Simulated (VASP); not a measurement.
# SrAs2Ru2 (I4/mmm) in VASP: a series of runs

The runs below take SrAs2Ru2 through single point, with PBEsol.

Program: VASP 6.6.1. These are calculated values, not measurements. Logs are shortened: lines on timing, memory, paths and dates and some standing lists are left out, and cuts for length are marked.

**1. The cell of the first run**

It takes space group I4/mmm (No. 139, tetragonal). Conventional cell: a = 4.001 Å, b = 4.001 Å, c = 10.925 Å, α = 90.00°, β = 90.00°, γ = 90.00°. Sr (site symmetry 4/mmm) has 10 As at 3.23 to 3.90 Å and 8 Ru at 3.39 Å and 4 Sr at 4.00 Å within 4.3 Å. As (site symmetry 4mm) has 4 Ru at 2.32 Å and 1 As at 3.13 Å and 4 Sr at 3.23 Å within 3.3 Å. Ru (site symmetry -4m2) has 4 As at 2.32 Å and 4 Ru at 2.83 Å within 3.1 Å.

**2. Single point, PBEsol**

Input file INCAR:

```
PREC = Accurate ; ENCUT = 520
EDIFF = 1E-6 ; ISMEAR = -1
SIGMA = 0.05 ; LREAL = F
LASPH = T ; NELM = 100
ALGO = Normal ; ISIF = 2
LWAVE = F ; LCHARG = F
GGA = PS ; NBANDS = 32
```

Input file KPOINTS:

```
Automatic mesh
0
Gamma
  9 9 9
```

Input file POSCAR:

```
SrAs2Ru2
1.0
   -2.0003267533      2.0003267533      5.4626805299
    2.0003267533     -2.0003267533      5.4626805299
    2.0003267533      2.0003267533     -5.4626805299
Sr As Ru
1 2 2
Direct
    0.0000000000      0.0000000000      0.0000000000
    0.6432220000      0.6432220000      0.0000000000
    0.3567780000      0.3567780000      0.0000000000
    0.2500000000      0.7500000000      0.5000000000
    0.7500000000      0.2500000000      0.5000000000
```

Potentials or basis: VASP PAW PBE potentials, release 64 (Sr_sv, As, Ru_pv).

Launch:

```
> cat potpaw_PBE.64/Sr_sv/POTCAR potpaw_PBE.64/As/POTCAR potpaw_PBE.64/Ru_pv/POTCAR > POTCAR
> mpirun -np 1 vasp_std > vasp.out
```

OUTCAR:

```text
PREC = Accurate
   ENCUT = 520
   EDIFF = 1E-6
   ISMEAR = -1
   LREAL = F
   LASPH = T
   NELM = 100
   ISIF = 2
   GGA = PS

 ion  position               nearest neighbor table
   1  0.000  0.000  0.000-   2 3.23   2 3.23   2 3.23   3 3.23   2 3.23   3 3.23   3 3.23   3 3.23
                             4 3.39   4 3.39   5 3.39   5 3.39   5 3.39   4 3.39   4 3.39   5 3.39
   2  0.643  0.643  0.000-   4 2.32   5 2.32   4 2.32   5 2.32   1 3.23   1 3.23   1 3.23   1 3.23
                             1 3.90
   3  0.357  0.357  0.000-   4 2.32   5 2.32   4 2.32   5 2.32   1 3.23   1 3.23   1 3.23   1 3.23
                             1 3.90
   4  0.250  0.750  0.500-   3 2.32   2 2.32   3 2.32   2 2.32   5 2.83   5 2.83   5 2.83   5 2.83
                             1 3.39   1 3.39   1 3.39   1 3.39
   5  0.750  0.250  0.500-   3 2.32   2 2.32   3 2.32   2 2.32   4 2.83   4 2.83   4 2.83   4 2.83
                             1 3.39   1 3.39   1 3.39   1 3.39

  LATTYP: Found a body centered tetragonal cell.
 ALAT       =     4.0006535066
 C/A-ratio  =     2.7308941006

  Lattice vectors:

 A1 = (  -2.0003267533,   2.0003267533,   5.4626805299)
 A2 = (   2.0003267533,  -2.0003267533,   5.4626805299)
 A3 = (   2.0003267533,   2.0003267533,  -5.4626805299)

Analysis of symmetry for initial positions (statically):
=====================================================================
 Subroutine PRICEL returns:
 Original cell was already a primitive cell.

 Routine SETGRP: Setting up the symmetry group for a
 body centered tetragonal supercell.

 Subroutine GETGRP returns: Found 16 space group operations
 (whereof 16 operations were pure point group operations)
 out of a pool of 16 trial point group operations.

The static configuration has the point symmetry D_4h.

Analysis of symmetry for dynamics (positions and initial velocities):
=====================================================================
 Subroutine PRICEL returns:
 Original cell was already a primitive cell.

 Routine SETGRP: Setting up the symmetry group for a
 body centered tetragonal supercell.

 Subroutine GETGRP returns: Found 16 space group operations
 (whereof 16 operations were pure point group operations)
 out of a pool of 16 trial point group operations.

The dynamic configuration has the point symmetry D_4h.

 Subroutine INISYM returns: Found 16 space group operations
 (whereof 16 operations are pure point group operations),
 and found     1 'primitive' translations

----------------------------------------------------------------------------------------

                                     Primitive cell

  volume of cell :      87.4314

  direct lattice vectors                    reciprocal lattice vectors
    -2.000326753  2.000326753  5.462680530     0.000000000  0.249959163  0.091530156
     2.000326753 -2.000326753  5.462680530     0.249959163  0.000000000  0.091530156
     2.000326753  2.000326753 -5.462680530     0.249959163  0.249959163  0.000000000

  length of vectors
     6.151706496  6.151706496  6.151706496     0.266190444  0.266190444  0.353495638

  position of ions in fractional coordinates (direct lattice)
     0.000000000  0.000000000  0.000000000
     0.643222000  0.643222000  0.000000000
     0.356778000  0.356778000  0.000000000
     0.250000000  0.750000000  0.500000000
     0.750000000  0.250000000  0.500000000

  ion indices of the primitive-cell ions
   primitive index   ion index
                 1           1
                 2           2
                 3           3
                 4           4
                 5           5

----------------------------------------------------------------------------------------

 KPOINTS: Automatic mesh

Automatic generation of k-mesh.
 Grid dimensions read from file:
 generate k-points for:    9    9    9

 Generating k-lattice:

  Cartesian coordinates                     Fractional coordinates (reciprocal lattice)
     0.000000000  0.027773240  0.010170017     0.111111111 -0.000000000  0.000000000
     0.027773240  0.000000000  0.010170017    -0.000000000  0.111111111  0.000000000
     0.027773240  0.027773240  0.000000000     0.000000000  0.000000000  0.111111111

  Length of vectors
     0.029576716  0.029576716  0.039277293

  Shift w.r.t. Gamma in fractional coordinates (k-lattice)
     0.000000000  0.000000000  0.000000000

 Subroutine IBZKPT returns following result:
 ===========================================

 Found     75 irreducible k-points:

 Following reciprocal coordinates:
            Coordinates               Weight
  0.000000  0.000000  0.000000      1.000000
  0.111111 -0.000000  0.000000      8.000000
  0.222222 -0.000000  0.000000      8.000000
  0.333333  0.000000  0.000000      8.000000
  0.444444 -0.000000  0.000000      8.000000
  0.111111  0.111111  0.000000      8.000000
[... 16 lines left out ...]
 -0.333333  0.333333  0.000000      4.000000
  0.444444  0.444444  0.000000      8.000000
[... 50 lines left out ...]
 non-spin polarized calculation
  energy-cutoff  :      520.00
  volume of cell :       87.43
 maximum number of plane-waves:      2405
 NGX is ok and might be reduce to    48
   NGX = 23   NGY = 23   NGZ = 23

 number of electron      48.0000004 magnetization

 Free energy of the ion-electron system (eV)
  ---------------------------------------------------
  ext. energy  EPLUGINS =         0.00000000
  ---------------------------------------------------
  free energy    TOTEN  =       -35.16078862 eV

  energy without entropy =      -35.14976779  energy(sigma->0) =      -35.15527820

 E-fermi :   8.2229     XC(G=0): -11.7025

 val. band max:        8.2138509967   @ k =  -0.3333  -0.3333   0.3333
 cond. band min:       8.2561178200   @ k =  -0.3333  -0.3333   0.1111
 fundamental gap:      0.0422668233
 Fermi energy:         8.2229044733

 k-point     1 :       0.0000    0.0000    0.0000
  band No.  band energies     occupation
      1     -34.5543      2.00000
      2     -34.5543      2.00000
      3     -34.2227      2.00000
      4     -34.2217      2.00000
      5     -34.2217      2.00000
      6     -34.1276      2.00000
[... 24 lines left out ...]
     31      13.2292      0.00000
     32      13.4810      0.00000

 k-point     2 :       0.1111   -0.0000    0.0000
  band No.  band energies     occupation
      1     -34.5462      2.00000
      2     -34.5445      2.00000
      3     -34.2338      2.00000
      4     -34.2319      2.00000
      5     -34.2197      2.00000
      6     -34.1304      2.00000
[... 24 lines left out ...]
     31      13.5582      0.00000
     32      13.8501      0.00000

 k-point     3 :       0.2222   -0.0000    0.0000
  band No.  band energies     occupation
      1     -34.5222      2.00000
      2     -34.5160      2.00000
      3     -34.2677      2.00000
      4     -34.2612      2.00000
      5     -34.2113      2.00000
      6     -34.1384      2.00000
[... 24 lines left out ...]
     31      13.2162      0.00000
     32      14.0184      0.00000

 k-point     4 :       0.3333    0.0000    0.0000
  band No.  band energies     occupation
      1     -34.4836      2.00000
      2     -34.4722      2.00000
      3     -34.3177      2.00000
      4     -34.3059      2.00000
      5     -34.1984      2.00000
      6     -34.1509      2.00000
[... 24 lines left out ...]
     31      12.9374      0.00000
     32      13.5071      0.00000

 k-point     5 :       0.4444   -0.0000    0.0000
  band No.  band energies     occupation
      1     -34.4331      2.00000
      2     -34.4182      2.00000
      3     -34.3755      2.00000
      4     -34.3604      2.00000
      5     -34.1827      2.00000
      6     -34.1662      2.00000
[... 584 lines left out ...]
     31      13.9736      0.00000
     32      14.3777      0.00000

 k-point    22 :      -0.4444    0.3333   -0.0000
  band No.  band energies     occupation
      1     -34.5997      2.00000
      2     -34.5716      2.00000
      3     -34.2288      2.00000
      4     -34.1996      2.00000
      5     -34.1783      2.00000
      6     -34.1699      2.00000
[... 24 lines left out ...]
     31      14.0270      0.00000
     32      14.3203      0.00000

 k-point    23 :      -0.3333    0.3333    0.0000
  band No.  band energies     occupation
      1     -34.6028      2.00000
      2     -34.5214      2.00000
      3     -34.2776      2.00000
      4     -34.1934      2.00000
      5     -34.1862      2.00000
      6     -34.1621      2.00000
[... 24 lines left out ...]
     31      13.6920      0.00000
     32      13.8223      0.00000

 k-point    24 :       0.4444    0.4444    0.0000
  band No.  band energies     occupation
      1     -34.6168      2.00000
      2     -34.6070      2.00000
      3     -34.1946      2.00000
      4     -34.1846      2.00000
      5     -34.1757      2.00000
      6     -34.1725      2.00000
[... 24 lines left out ...]
     31      14.2294      0.00000
     32      14.5688      0.00000

 [... further k-points ...]
[... 5 lines left out ...]
  --------------------------------------------------------------------------------------
  -------------------------------------------------------------------------------------
  Total       11.8986682     11.8986682      7.4629094      0.0000000      0.0000000      0.0000000
  in kB      218.0425520    218.0425520    136.7574745      0.0000000      0.0000000      0.0000000
  external PRESSURE =     190.9475261 kB  Pullay stress =       0.0000000 kB

 VOLUME and BASIS-vectors are now :
 -----------------------------------------------------------------------------
  energy-cutoff  :      520.00
  volume of cell :       87.43
      direct lattice vectors                 reciprocal lattice vectors
    -2.000326753  2.000326753  5.462680530     0.000000000  0.249959163  0.091530156
     2.000326753 -2.000326753  5.462680530     0.249959163  0.000000000  0.091530156
     2.000326753  2.000326753 -5.462680530     0.249959163  0.249959163  0.000000000

 POSITION                                       TOTAL-FORCE (eV/Angst)
 -----------------------------------------------------------------------------------
      0.00000      0.00000      0.00000         0.000000      0.000000      0.000000
      0.00000      0.00000      7.02743        -0.000000     -0.000000     -2.170422
      0.00000      0.00000      3.89793        -0.000000     -0.000000      2.170422
      2.00033     -0.00000      2.73134         0.000000      0.000000     -0.000000
     -0.00000      2.00033      2.73134         0.000000      0.000000     -0.000000
 -----------------------------------------------------------------------------------
    total drift:                                0.000000     -0.000000      0.000000

  FREE ENERGIE OF THE ION-ELECTRON SYSTEM (eV)
  ---------------------------------------------------
  free  energy   TOTEN  =       -35.1607886199 eV

  energy  without entropy=      -35.1497677890  energy(sigma->0) =      -35.15527820
```

Wall time 3.3 min (1 thread of Intel Xeon 6975P-C (Granite Rapids), shared host); peak memory 0.47 GiB.

What came out:

- Free energy: -35.1608 eV
- Pressure: 19.1 GPa
- Largest force: 2.170 eV/Å
- Band gap on the k mesh: zero (bands 24 and 25 overlap by 1.44 eV)

Forces on the atoms (eV/Å):
```
Sr   0.000  0.000  0.000
As   0.000  0.000 -2.170
As   0.000  0.000  2.170
Ru   0.000  0.000  0.000
Ru   0.000  0.000  0.000
```

Caveat: the stress differs along the axes, from 14 to 22 GPa; the PAW data sets were made with another functional, which shifts forces and pressure a little.

**3. Single point, PBEsol**

This run uses another cell than the first one, of 18.28 Å³/atom.

Input file INCAR:

```
ALGO = Normal
EDIFF = 1E-6
ENCUT = 520
GGA = PS
ISIF = 2
ISMEAR = -1
LASPH = True
LCHARG = False
LREAL = False
LWAVE = False
NBANDS = 32
NELM = 100
PREC = Accurate
SIGMA = 0.05
```

Input file KPOINTS:

```
k-points
0
Gamma
  9 9 9
```

Changes to POSCAR since step 2:

```diff
@@ -2,5 +2,5 @@
 1.0
-   -2.0003267533      2.0003267533      5.4626805299
-    2.0003267533     -2.0003267533      5.4626805299
-    2.0003267533      2.0003267533     -5.4626805299
+   -2.0301867788      2.0301867788      5.5442250973
+    2.0301867788     -2.0301867788      5.5442250973
+    2.0301867788      2.0301867788     -5.5442250973
 Sr As Ru
```

Potentials or basis: VASP PAW PBE potentials, release 64 (Sr_sv, As, Ru_pv).

Launch:

```
> cat potpaw_PBE.64/Sr_sv/POTCAR potpaw_PBE.64/As/POTCAR potpaw_PBE.64/Ru_pv/POTCAR > POTCAR
> mpirun -np 1 vasp_std > vasp.out
```

It took 3.4 min on 1 thread of Intel Xeon 6975P-C (Granite Rapids), shared host; peak memory 0.47 GiB.

The run converged. Its results:

```
Free energy            : -35.5214 eV
Pressure               : 10.3 GPa
Largest force          : 1.341 eV/Å
Band gap on the k mesh : zero (bands 24 and 25 overlap by 1.27 eV)
```

Forces in eV/Å, atoms in the order of the input:
```
Sr   0.000  0.000  0.000
As   0.000  0.000 -1.341
As   0.000  0.000  1.341
Ru   0.000  0.000  0.000
Ru   0.000  0.000  0.000
```

Stress tensor (GPa, compression positive):
```
11.88  0.00  0.00
 0.00 11.88  0.00
 0.00  0.00  7.05
```

Levels at points of the mesh, in eV from the Fermi level:
```
           k point  band 21  band 22  band 23  band 24  band 25  band 26  band 27  band 28
(0.00, 0.00, 0.00)    -1.05    -0.32    -0.26    -0.26     0.68     1.26     2.29     3.09
```

Caveat: the cell stands under pressure; the PAW data sets were made with another functional, which shifts forces and pressure a little.

**4. Single point, PBEsol**

This run uses another cell than the first one, of 19.08 Å³/atom.

Input file INCAR:

```
PREC = Accurate ; ENCUT = 520
EDIFF = 1E-6 ; ISMEAR = -1
SIGMA = 0.05 ; LREAL = False
LASPH = True ; NELM = 80
ALGO = Normal ; ISIF = 2
LWAVE = False ; LCHARG = True
GGA = PS ; LELF = True
LVHAR = True ; NBANDS = 32
```

Input file KPOINTS:

```
Automatic mesh
0
Gamma
  9 9 9
```

Changes to POSCAR since step 3:

```diff
@@ -2,5 +2,5 @@
 1.0
-   -2.0301867788      2.0301867788      5.5442250973
-    2.0301867788     -2.0301867788      5.5442250973
-    2.0301867788      2.0301867788     -5.5442250973
+   -2.0591933660      2.0591933660      5.6234390152
+    2.0591933660     -2.0591933660      5.6234390152
+    2.0591933660      2.0591933660     -5.6234390152
 Sr As Ru
```

Launch:

```
> cat potpaw_PBE.64/Sr_sv/POTCAR potpaw_PBE.64/As/POTCAR potpaw_PBE.64/Ru_pv/POTCAR > POTCAR
> mpirun -np 1 vasp_std > vasp.out
```

Wall time 3.6 min (1 thread of Intel Xeon 6975P-C (Granite Rapids), shared host); peak memory 0.48 GiB.

Results (log left out):

| Property | Result |
| --- | --- |
| Free energy | -35.6868 eV |
| Pressure | 3.3 GPa |
| Largest force | 0.653 eV/Å |
| Band gap on the k mesh | zero (bands 24 and 25 overlap by 1.16 eV) |

Forces on the atoms (eV/Å):
```
Sr   0.000  0.000  0.000
As   0.000  0.000 -0.653
As   0.000  0.000  0.653
Ru   0.000  0.000  0.000
Ru   0.000  0.000  0.000
```

Stress tensor (GPa, compression positive):
```
4.04 0.00 0.00
0.00 4.04 0.00
0.00 0.00 1.80
```

Levels at points of the mesh, in eV from the Fermi level:
| k point | band 22 | band 23 | band 24 | band 25 | band 26 | band 27 |
| --- | --- | --- | --- | --- | --- | --- |
| (0.00, 0.00, 0.00) | -0.30 | -0.22 | -0.22 | 0.77 | 1.17 | 2.07 |

Caveat: the cell stands under pressure; the PAW data sets were made with another functional, which shifts forces and pressure a little.

**5. Single point, PBEsol**

This run uses another cell than the first one, of 19.87 Å³/atom.

Input file INCAR:

```
PREC = Accurate
ENCUT = 520
EDIFF = 1E-6
ISMEAR = -1
SIGMA = 0.05
LREAL = F
LASPH = T
NELM = 100
ALGO = Normal
ISIF = 2
LWAVE = F
LCHARG = F
GGA = PS
NBANDS = 32
```

Input file KPOINTS:

```
regular mesh
0
Gamma
  9 9 9
```

Changes to POSCAR since step 4:

```diff
@@ -2,5 +2,5 @@
 1.0
-   -2.0591933660      2.0591933660      5.6234390152
-    2.0591933660     -2.0591933660      5.6234390152
-    2.0591933660      2.0591933660     -5.6234390152
+   -2.0874050000      2.0874050000      5.7004820000
+    2.0874050000     -2.0874050000      5.7004820000
+    2.0874050000      2.0874050000     -5.7004820000
 Sr As Ru
```

Launch:

```
> cat potpaw_PBE.64/Sr_sv/POTCAR potpaw_PBE.64/As/POTCAR potpaw_PBE.64/Ru_pv/POTCAR > POTCAR
> mpirun -np 1 vasp_std > vasp.out
```

Wall time 4.3 min (1 thread of Intel Xeon 6975P-C (Granite Rapids), shared host); peak memory 0.48 GiB.

It converged, with:

| Property | Result |
| --- | --- |
| Free energy | -35.6978 eV |
| Pressure | -2.2 GPa |
| Largest force | 0.080 eV/Å |
| Band gap on the k mesh | zero (bands 24 and 25 overlap by 1.14 eV) |

Forces in eV/Å, atoms in the order of the input:
```
Sr   0.000  0.000  0.000
As   0.000  0.000 -0.080
As   0.000  0.000  0.080
Ru   0.000  0.000  0.000
Ru   0.000  0.000  0.000
```

Stress tensor (GPa, compression positive):
```
-2.16  0.00  0.00
 0.00 -2.16  0.00
 0.00  0.00 -2.37
```

Levels at points of the mesh, in eV from the Fermi level:
| k point | band 20 | band 21 | band 22 | band 23 | band 24 | band 25 | band 26 | band 27 | band 28 | band 29 |
| --- | --- | --- | --- | --- | --- | --- | --- | --- | --- | --- |
| (0.00, 0.00, 0.00) | -1.14 | -0.91 | -0.29 | -0.18 | -0.18 | 0.85 | 1.09 | 1.88 | 2.85 | 2.85 |

Caveat: the PAW data sets were made with another functional, which shifts forces and pressure a little.

**6. Summary**

```tsv
cell	gap on the mesh (eV)	pressure (GPa)	largest force (eV/Å)
a = 6.152 Å, angles 142.0, 142.0, 54.8°, 5 atoms	none	19.1	2.17
a = 6.244 Å, angles 142.0, 142.0, 54.8°, 5 atoms	none	10.3	1.34
a = 6.333 Å, angles 142.0, 142.0, 54.8°, 5 atoms	none	3.3	0.65
a = 6.420 Å, angles 142.0, 142.0, 54.8°, 5 atoms	none	-2.2	0.08
```

Alike in all rows: task single point; level PBEsol; potentials or basis VASP PAW PBE potentials, release 64 (Sr_sv, As, Ru_pv); no spin polarisation; k mesh 9 × 9 × 9; cutoff (eV) 520; smearing fermi-dirac 0.05 eV.

Caveats: the PAW data sets were made with another functional, which shifts forces and pressure a little; the cell stands under pressure (at least some runs); the stress differs along the axes, from 14 to 22 GPa (at least some runs).

Total energies depend on the potentials used, so only differences within one code and one set of settings carry meaning.

The gap in the log of VASP goes by the Fermi energy; the results here count the filled bands.